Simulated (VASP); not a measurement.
## LiTaO3: what each functional gives, and what it costs

Aim: the band gap of LiTaO3 at many levels of theory on one cell, with the cost of each. The levels: LDA, PBE, TB-mBJ, HSE06, PBE + SOC and TB-mBJ + SOC. The start is a cell from a database of measured crystal structures.

Main program and level: VASP 6.6.1; LDA; plane waves and PAW (Li_sv, Ta_pv, O), in the first sound run; inputs show where later runs differ.

## Step 1: The starting structure

The structure is trigonal, space group R3c (No. 161). Conventional cell: a = 5.154 Å, b = 5.154 Å, c = 13.783 Å, α = 90.00°, β = 90.00°, γ = 120.00°. Li has 6 O at 2.04 to 2.31 Å nearest. Nearest to Ta lie 6 O at 1.91 to 2.07 Å. O has 2 Ta at 1.91 to 2.07 Å and 2 Li at 2.04 to 2.31 Å nearest. Farther neighbours and most contacts between anions are not listed.

Coordinates:

```cif
data_structure
_symmetry_space_group_name_H-M 'P 1'
_symmetry_Int_Tables_number 1
_cell_length_a 5.4738
_cell_length_b 5.4738
_cell_length_c 5.4738
_cell_angle_alpha 56.171
_cell_angle_beta 56.171
_cell_angle_gamma 56.171
_cell_volume 105.69
loop_
_atom_site_label
_atom_site_type_symbol
_atom_site_fract_x
_atom_site_fract_y
_atom_site_fract_z
_atom_site_occupancy
Li1 Li 0.28080 0.28080 0.28080 1
Li2 Li 0.78080 0.78080 0.78080 1
Ta3 Ta 0.00090 0.00090 0.00090 1
Ta4 Ta 0.50090 0.50090 0.50090 1
O5 O 0.11927 0.36370 0.72643 1
O6 O 0.72643 0.11927 0.36370 1
O7 O 0.36370 0.72643 0.11927 1
O8 O 0.22643 0.86370 0.61927 1
O9 O 0.86370 0.61927 0.22643 1
O10 O 0.61927 0.22643 0.86370 1
```

## Step 2: Bands with LDA, k 3×3×3

Levels along the symmetry lines show where the bands peak and cross; KPOINTS_OPT computes them in the converged potential. LDA, the lowest rung, knows the local density alone.

Contents of INCAR:

```
SYSTEM = LiTaO3
PREC = Accurate
ENCUT = 650
EDIFF = 1E-06
NELM = 100
ISMEAR = 0
SIGMA = 0.02
LREAL = .FALSE.
ALGO = Normal
GGA = CA
NBANDS = 56
LASPH = .TRUE.
LORBIT = 11
LWAVE = .FALSE.
LCHARG = .FALSE.
KPAR = 2
NCORE = 4
```

Contents of POSCAR:

```
LiTaO3
1.0
    2.5770000000      1.4878316437      4.5943333333
   -2.5770000000      1.4878316437      4.5943333333
    0.0000000000     -2.9756632874      4.5943333333
Li Ta O
2 2 6
Direct
    0.2808000000      0.2808000000      0.2808000000
    0.7808000000      0.7808000000      0.7808000000
    0.0009000000      0.0009000000      0.0009000000
    0.5009000000      0.5009000000      0.5009000000
    0.1192700000      0.3637000000      0.7264300000
    0.7264300000      0.1192700000      0.3637000000
    0.3637000000      0.7264300000      0.1192700000
    0.2264300000      0.8637000000      0.6192700000
    0.8637000000      0.6192700000      0.2264300000
    0.6192700000      0.2264300000      0.8637000000
```

Contents of KPOINTS:

```
Automatic mesh
0
Gamma
3 3 3
0 0 0
```

Contents of KPOINTS_OPT:

```
Line mode
12
Line-mode
Reciprocal
  0.00000000   0.00000000   0.00000000 GAMMA
  0.50000000   0.00000000   0.00000000 L

  0.50000000   0.00000000   0.00000000 L
  0.50000000   0.23658182  -0.23658182 B1

  0.76341818   0.50000000   0.23658182 B
  0.50000000   0.50000000   0.50000000 Z

  0.50000000   0.50000000   0.50000000 Z
  0.00000000   0.00000000   0.00000000 GAMMA

  0.00000000   0.00000000   0.00000000 GAMMA
  0.36829091   0.00000000  -0.36829091 X

  0.63170909   0.36829091   0.00000000 Q
  0.50000000   0.50000000   0.00000000 F

  0.50000000   0.50000000   0.00000000 F
  0.63170909   0.63170909   0.23658182 P1

  0.63170909   0.63170909   0.23658182 P1
  0.50000000   0.50000000   0.50000000 Z

  0.50000000   0.00000000   0.00000000 L
  0.76341818   0.36829091   0.36829091 P
```

The projector-augmented-wave data sets are Li_sv, Ta_pv and O (PBE family, release 64).

Command:

```sh
$ mpirun -np 8 vasp_std
```

Output:

```text
[banner, memory and clock lines left out]
running    8 mpi-ranks, on    1 nodes
 distrk:  each k-point on    4 cores,    2 groups
 distr:  one band on    4 cores,    1 groups

 POSCAR found type information on POSCAR LiTaO
 POSCAR found :  3 types and      10 ions
|                                                                             |
|               ----> ADVICE to this user running VASP <----                  |
|                                                                             |
|     You enforced a specific xc type in the INCAR file but a different       |
|     [... a line on the potential file left out ...]
|     I HOPE YOU KNOW WHAT YOU ARE DOING!                                     |
|                                                                             |

 LDA part: xc-table for (Slater(with rela. corr.)+CA(PZ))
 , standard interpolation
 POSCAR, INCAR and KPOINTS ok, starting setup
 FFT: planning ... GRIDC
 FFT: planning ... GRID_SOFT
 FFT: planning ... GRID
 WAVECAR not read
 entering main loop
       N       E                     dE             d eps       ncg     rms          rms(c)
DAV:   1     0.600824098140E+03    0.60082E+03   -0.36878E+04   672   0.141E+03
DAV:   2    -0.513300341607E+02   -0.65215E+03   -0.60983E+03   752   0.394E+02
DAV:   3    -0.103751207198E+03   -0.52421E+02   -0.51768E+02   792   0.108E+02
DAV:   4    -0.107656601998E+03   -0.39054E+01   -0.38636E+01  1256   0.162E+01
DAV:   5    -0.107702728191E+03   -0.46126E-01   -0.46124E-01   752   0.224E+00    0.504E+01
DAV:   6    -0.926781493002E+02    0.15025E+02   -0.30446E+01   736   0.348E+01    0.171E+01
DAV:   7    -0.922355448376E+02    0.44260E+00   -0.27041E+00   784   0.789E+00    0.136E+01
DAV:   8    -0.921582781493E+02    0.77267E-01   -0.11300E+00   792   0.580E+00    0.699E+00
DAV:   9    -0.920433870789E+02    0.11489E+00   -0.17591E-01   776   0.239E+00    0.462E-01
DAV:  10    -0.920399639095E+02    0.34232E-02   -0.48983E-02   824   0.101E+00    0.413E-01
DAV:  11    -0.920386491794E+02    0.13147E-02   -0.55834E-03   776   0.321E-01    0.765E-02
DAV:  12    -0.920386497871E+02   -0.60774E-06   -0.11483E-04   848   0.626E-02    0.382E-02
DAV:  13    -0.920386450813E+02    0.47059E-05   -0.42022E-05   864   0.310E-02    0.100E-02
DAV:  14    -0.920386450191E+02    0.62125E-07   -0.22284E-06   776   0.910E-03
   1 F= -.92038645E+02 E0= -.92038645E+02  d E =-.944197E-82
 Start KPOINTS_OPT (optional k-point list driver)
k-point batch [1-6\108]
       N       E                     dE             ncg
DAV:   1    -0.428166976588E+03   -0.23200E+04      672
DAV:   2    -0.416124066260E+04   -0.37331E+04      760
DAV:   3    -0.443865483366E+04   -0.27741E+03      800
DAV:   4    -0.446300539860E+04   -0.24351E+02     1288
DAV:   5    -0.446332964476E+04   -0.32425E+00      760
DAV:   6    -0.446333437149E+04   -0.47267E-02      944
DAV:   7    -0.446333451335E+04   -0.14187E-03      760
DAV:   8    -0.446333452035E+04   -0.69944E-05      728
DAV:   9    -0.446333452079E+04   -0.44142E-06      568
[...]
k-point batch [103-108\108]
       N       E                     dE             ncg
DAV:   1    -0.328204813974E+03   -0.11291E+05      672
DAV:   2    -0.416977721878E+04   -0.38416E+04      760
DAV:   3    -0.445803112245E+04   -0.28825E+03      808
DAV:   4    -0.448324174620E+04   -0.25211E+02     1272
DAV:   5    -0.448357120393E+04   -0.32946E+00      768
DAV:   6    -0.448357571903E+04   -0.45151E-02      944
DAV:   7    -0.448357583370E+04   -0.11466E-03      808
DAV:   8    -0.448357583878E+04   -0.50876E-05      704
DAV:   9    -0.448357583891E+04   -0.12861E-06      592
```

Run time: 34 s. Hardware: 8 MPI ranks of Intel Xeon 6975P-C (Granite Rapids), shared host; peak memory 1.6 GiB; 4.4 min of CPU time.

Lines that name or quote the potential files are left out of all logs, and their timing lines are given in words.

OUTCAR, selected parts (step 2):

```text
ion  position               nearest neighbor table
   1  0.281  0.281  0.281-   8 2.04  10 2.04   9 2.04   4 3.03   3 3.07   3 3.07   3 3.07
   2  0.781  0.781  0.781-   7 2.04   6 2.04   5 2.04   3 3.03   4 3.07   4 3.07   4 3.07
   3  0.001  0.001  0.001-   5 1.91   6 1.91   7 1.91   9 2.07   8 2.07  10 2.07   2 3.03   1 3.07
                             1 3.07   1 3.07
   4  0.501  0.501  0.501-   9 1.91  10 1.91   8 1.91   5 2.07   7 2.07   6 2.07   1 3.03   2 3.07
                             2 3.07   2 3.07
   5  0.119  0.364  0.726-   3 1.91   2 2.04   4 2.07
   6  0.726  0.119  0.364-   3 1.91   2 2.04   4 2.07
   7  0.364  0.726  0.119-   3 1.91   2 2.04   4 2.07
   8  0.226  0.864  0.619-   4 1.91   1 2.04   3 2.07
   9  0.864  0.619  0.226-   4 1.91   1 2.04   3 2.07
  10  0.619  0.226  0.864-   4 1.91   1 2.04   3 2.07

  LATTYP: Found a trigonal (rhomboedric) cell.
 ALAT       =     5.4737985693
 COS(alpha) =     0.5567168643

 Subroutine GETGRP returns: Found  6 space group operations
 (whereof  3 operations were pure point group operations)

The static configuration has the point symmetry C_3 .
 The point group associated with its full space group is C_3v.

 Found      6 irreducible k-points:

   k-points           NKPTS =      6   k-points in BZ     NKDIM =      6   number of bands    NBANDS=     56

   dimension x,y,z NGX =    48 NGY =   48 NGZ =   48
   dimension x,y,z NGXF=    96 NGYF=   96 NGZF=   96

   ENCUT  =  650.0 eV  47.77 Ry    6.91 a.u.  11.38 11.38 11.38*2*pi/ulx,y,z

   NELECT =      64.0000    total number of electrons

 k-points in reciprocal lattice and weights: Automatic mesh
   0.00000000  0.00000000  0.00000000       0.037
   0.33333333  0.00000000 -0.00000000       0.222
   0.33333333  0.33333333 -0.00000000       0.222
  -0.33333333  0.33333333  0.00000000       0.222
   0.33333333  0.33333333  0.33333333       0.074
  -0.33333333  0.33333333  0.33333333       0.222

 average (electrostatic) potential at core
       1 -59.1731       2 -59.1731       3 -39.9018       4 -39.9018       5 -71.4209
       6 -71.4209       7 -71.4209       8 -71.4209       9 -71.4209      10 -71.4209

 E-fermi :   1.6485

 k-point     1 :       0.0000    0.0000    0.0000
  band No.  band energies     occupation
    ...
     28       0.9040      2.00000
     29       0.9040      2.00000
     30       1.0206      2.00000
     31       1.3788      2.00000
     32       1.3788      2.00000
     33       5.1409      0.00000
     34       5.1409      0.00000
     35       5.4992      0.00000
     36       7.2381      0.00000
     37       7.2381      0.00000
    ...

 k-point     2 :       0.3333    0.0000   -0.0000
  band No.  band energies     occupation
    ...
     28       0.9164      2.00000
     29       0.9632      2.00000
     30       1.0606      2.00000
     31       1.1865      2.00000
     32       1.2943      2.00000
     33       5.5768      0.00000
     34       5.7046      0.00000
     35       6.1613      0.00000
     36       6.8897      0.00000
     37       7.2065      0.00000
    ...

 k-point     3 :       0.3333    0.3333   -0.0000
  band No.  band energies     occupation
    ...
     28       0.5873      2.00000
     29       0.7679      2.00000
     30       0.9149      2.00000
     31       1.0393      2.00000
     32       1.1981      2.00000
     33       5.2303      0.00000
     34       5.9337      0.00000
     35       6.3921      0.00000
     36       6.5558      0.00000
     37       7.2343      0.00000
    ...

  Total       -2.9320082     -2.9320082     -2.8407645     -0.0000000     -0.0000000      0.0000000
  in kB      -44.4461141    -44.4461141    -43.0629572     -0.0000000     -0.0000000      0.0000000
  external PRESSURE =     -43.9850618 kB  Pullay stress =       0.0000000 kB

  energy-cutoff  :      650.00
  volume of cell :      105.69
      direct lattice vectors                 reciprocal lattice vectors
     2.577000000  1.487831644  4.594333333     0.194024059  0.112019843  0.072553145
    -2.577000000  1.487831644  4.594333333    -0.194024059  0.112019843  0.072553145
     0.000000000 -2.975663287  4.594333333     0.000000000 -0.224039685  0.072553145

 POSITION                                       TOTAL-FORCE (eV/Angst)
 -----------------------------------------------------------------------------------
      0.00000      0.00000      3.87027         0.000000     -0.000000      0.059187
      0.00000      0.00000     10.76177         0.000000      0.000000      0.059187
      0.00000      0.00000      0.01240         0.000000     -0.000000     -0.259426
      0.00000      0.00000      6.90390         0.000000     -0.000000     -0.259426
     -0.62990     -1.44303      5.55639         0.002252      0.078917      0.066746
      1.56465      0.17601      5.55639        -0.069470     -0.037508      0.066746
     -0.93476      1.26702      5.55639         0.067218     -0.041409      0.066746
     -1.64224     -0.22081      7.85355        -0.067218     -0.041409      0.066746
      0.62990      1.53263      7.85355        -0.002252      0.078917      0.066746
      1.01235     -1.31182      7.85355         0.069470     -0.037508      0.066746
 -----------------------------------------------------------------------------------
    total drift:                               -0.000000     -0.000000     -0.000428

  FREE ENERGIE OF THE ION-ELECTRON SYSTEM (eV)
  ---------------------------------------------------
  free  energy   TOTEN  =       -92.0386450191 eV

  energy  without entropy=      -92.0386450191  energy(sigma->0) =      -92.03864502

 total charge
# of ion       s       p       d       tot
------------------------------------------
    1        2.016   0.063   0.000   2.079
    2        2.016   0.063   0.000   2.079
    3        0.356   6.364   2.145   8.865
    4        0.356   6.364   2.145   8.865
    5        1.547   3.510   0.000   5.057
    6        1.547   3.510   0.000   5.057
    7        1.547   3.510   0.000   5.057
    8        1.547   3.510   0.000   5.057
    9        1.547   3.510   0.000   5.057
   10        1.547   3.510   0.000   5.057
--------------------------------------------------
tot         14.028  33.916   4.289  52.233

[... 3 further parts left out ...]
```

Spin-orbit coupling is off here; with elements this heavy it splits and shifts levels by tenths of an eV or more. The PAW data sets were made with PBE, though LDA sets exist; this is a small mismatch. At this level the cell is under a tension of 4.4 GPa, so at these settings it is away from equilibrium.

Numbers from this step:

| Quantity | Value |
| --- | --- |
| SCF cycles | 14 |
| electrons | 64 |
| bands | 56 |
| irreducible k-points | 6 |
| symmetry operations | 6 |
| free energy (TOTEN) | -92.0386 eV |
| Fermi energy | 1.649 eV |
| pressure | -4.399 GPa |
| metallic | no |
| least gap on mesh and path | 3.741 eV |
| least direct gap on mesh and path | 3.762 eV |
| valence top at k | 0.1364, 0.1364, 0.1364 |
| conduction bottom at k | 0, 0, 0 |
| least direct gap at k | 0, 0, 0 |

The electronic bands at the labelled points (eV, zero at the valence-band top; v1 is the highest filled band, c1 the lowest empty one):

```csv
point,v4,v3,v2,v1,c1,c2,c3,c4
Γ,-0.50,-0.38,-0.02,-0.02,3.74,3.74,4.10,5.84
0.45 of the way,-0.40,-0.36,-0.19,-0.08,3.99,4.00,4.41,5.79
L,-0.36,-0.36,-0.25,-0.25,4.55,4.55,5.23,5.23
0.55 of the way,-0.51,-0.51,-0.23,-0.23,4.29,4.29,5.23,5.23
B1,-0.69,-0.69,-0.32,-0.32,4.32,4.32,5.18,5.18
jump to B,-0.69,-0.69,-0.32,-0.32,4.32,4.32,5.18,5.18
0.55 of the way,-0.56,-0.56,-0.29,-0.29,4.76,4.76,5.33,5.33
Z,-0.31,-0.31,-0.31,-0.31,5.13,5.13,5.43,5.43
0.45 of the way,-0.54,-0.54,-0.04,-0.04,4.46,4.46,4.47,5.89
Γ,-0.50,-0.38,-0.02,-0.02,3.74,3.74,4.10,5.84
0.45 of the way,-0.48,-0.35,-0.29,-0.04,4.03,4.26,4.44,5.50
X,-0.84,-0.54,-0.44,-0.15,3.94,4.49,5.16,5.22
jump to Q,-0.84,-0.54,-0.44,-0.15,3.94,4.49,5.16,5.22
0.45 of the way,-0.84,-0.66,-0.42,-0.20,3.82,4.47,5.13,5.18
F,-0.87,-0.59,-0.44,-0.27,3.81,4.46,5.08,5.15
0.45 of the way,-0.84,-0.72,-0.48,-0.23,3.91,4.47,5.14,5.14
P1,-0.83,-0.79,-0.51,-0.17,4.23,4.51,5.11,5.30
0.55 of the way,-0.51,-0.46,-0.40,-0.23,4.76,4.92,5.25,5.44
Z,-0.31,-0.31,-0.31,-0.31,5.13,5.13,5.43,5.43
jump to L,-0.36,-0.36,-0.25,-0.25,4.55,4.55,5.23,5.23
0.45 of the way,-0.53,-0.46,-0.35,-0.17,4.41,4.56,5.05,5.39
P,-0.83,-0.79,-0.51,-0.17,4.23,4.51,5.11,5.30
```

Of the projections kept (Li, Ta, O), the largest for each band there; the rest of the weight can lie on other orbitals:

```csv
point,v4,v3,v2,v1,c1,c2,c3,c4
Γ,O 0.91,O 0.91,O 0.99,O 0.99,Ta 0.92,Ta 0.92,Ta 0.85,Ta 0.79
L,O 0.96,O 0.96,O 0.97,O 0.97,Ta 0.84,Ta 0.84,Ta 0.75,Ta 0.75
B1,O 0.90,O 0.90,O 0.94,O 0.94,Ta 0.81,Ta 0.81,Ta 0.77,Ta 0.77
B,O 0.90,O 0.90,O 0.94,O 0.94,Ta 0.81,Ta 0.81,Ta 0.77,Ta 0.77
Z,O 0.96,O 0.96,O 0.96,O 0.96,Ta 0.81,Ta 0.81,Ta 0.76,Ta 0.76
Γ,O 0.91,O 0.91,O 0.99,O 0.99,Ta 0.92,Ta 0.92,Ta 0.85,Ta 0.79
```

Force by atom:

```csv
atom,x (eV/Å),y (eV/Å),z (eV/Å),size
Li1,0.000,0.000,0.059,0.059
Li2,0.000,0.000,0.059,0.059
Ta3,0.000,0.000,-0.259,0.259
Ta4,0.000,0.000,-0.259,0.259
O5,0.002,0.079,0.067,0.103
O6,-0.069,-0.038,0.067,0.103
O7,0.067,-0.041,0.067,0.103
O8,-0.067,-0.041,0.067,0.103
O9,-0.002,0.079,0.067,0.103
O10,0.069,-0.038,0.067,0.103
```

The gap is 3.74 eV, indirect. The direct gap lies only 0.021 eV higher.

[end of part 1 of 4]

[Lines on the potential files, build, host, timing and source positions are cut from VASP's logs without a mark.]

[Logs are printed without paths, hosts, clocks, repeated set-up lines and the standing remarks that a program may print on its own settings, such as how far it seeks lower states.]

[Hosts, paths, dates, database ids (printed as entryN), source tags and the programs' standing remarks are cut or masked in the printed files.]

[A measured line is paired with the nearest computed mode of its activity, which favours agreement.]

[In band tables of VASP the shares of atoms and orbitals are scaled to a sum of 1 inside the atoms' spheres.]
